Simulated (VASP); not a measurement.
La4Si3Ir4 (a cell with a defect), 11 atoms in the cell. The cell holds a defect, 11 atoms: a = 6.422 Å, b = 6.422 Å, c = 6.422 Å, α = 90.00°, β = 90.00°, γ = 90.00°. 

- Program: VASP 6.6.1
- Task: single point
- Functional: PBE
- Potentials or basis: VASP PAW PBE potentials, release 64 (La, Ir, Si)
- Cutoff: 520 eV
- k mesh: 2 × 2 × 2
- Occupations: gaussian, width 0.1 eV
- Spin: no spin polarisation
- Dipole correction: no
- Further INCAR settings: ALGO = Fast; EDIFF = 1e-06; NBANDS = 57

Potentials or basis: VASP PAW PBE potentials, release 64 (La, Ir, Si).

Run with:

```console
$ cat potpaw_PBE.64/La/POTCAR potpaw_PBE.64/Ir/POTCAR potpaw_PBE.64/Si/POTCAR > POTCAR
$ mpirun -np 1 vasp_std > vasp.out
```

Hardware: 1 thread of AMD EPYC 9R14 (Zen 4), on a shared host.

Question: Estimate the wall time of this run.

Answer: It took 8.6 min on 1 thread of AMD EPYC 9R14 (Zen 4) (shared host), peak memory 0.38 GiB. Counts: scf iterations 64, k points 8.
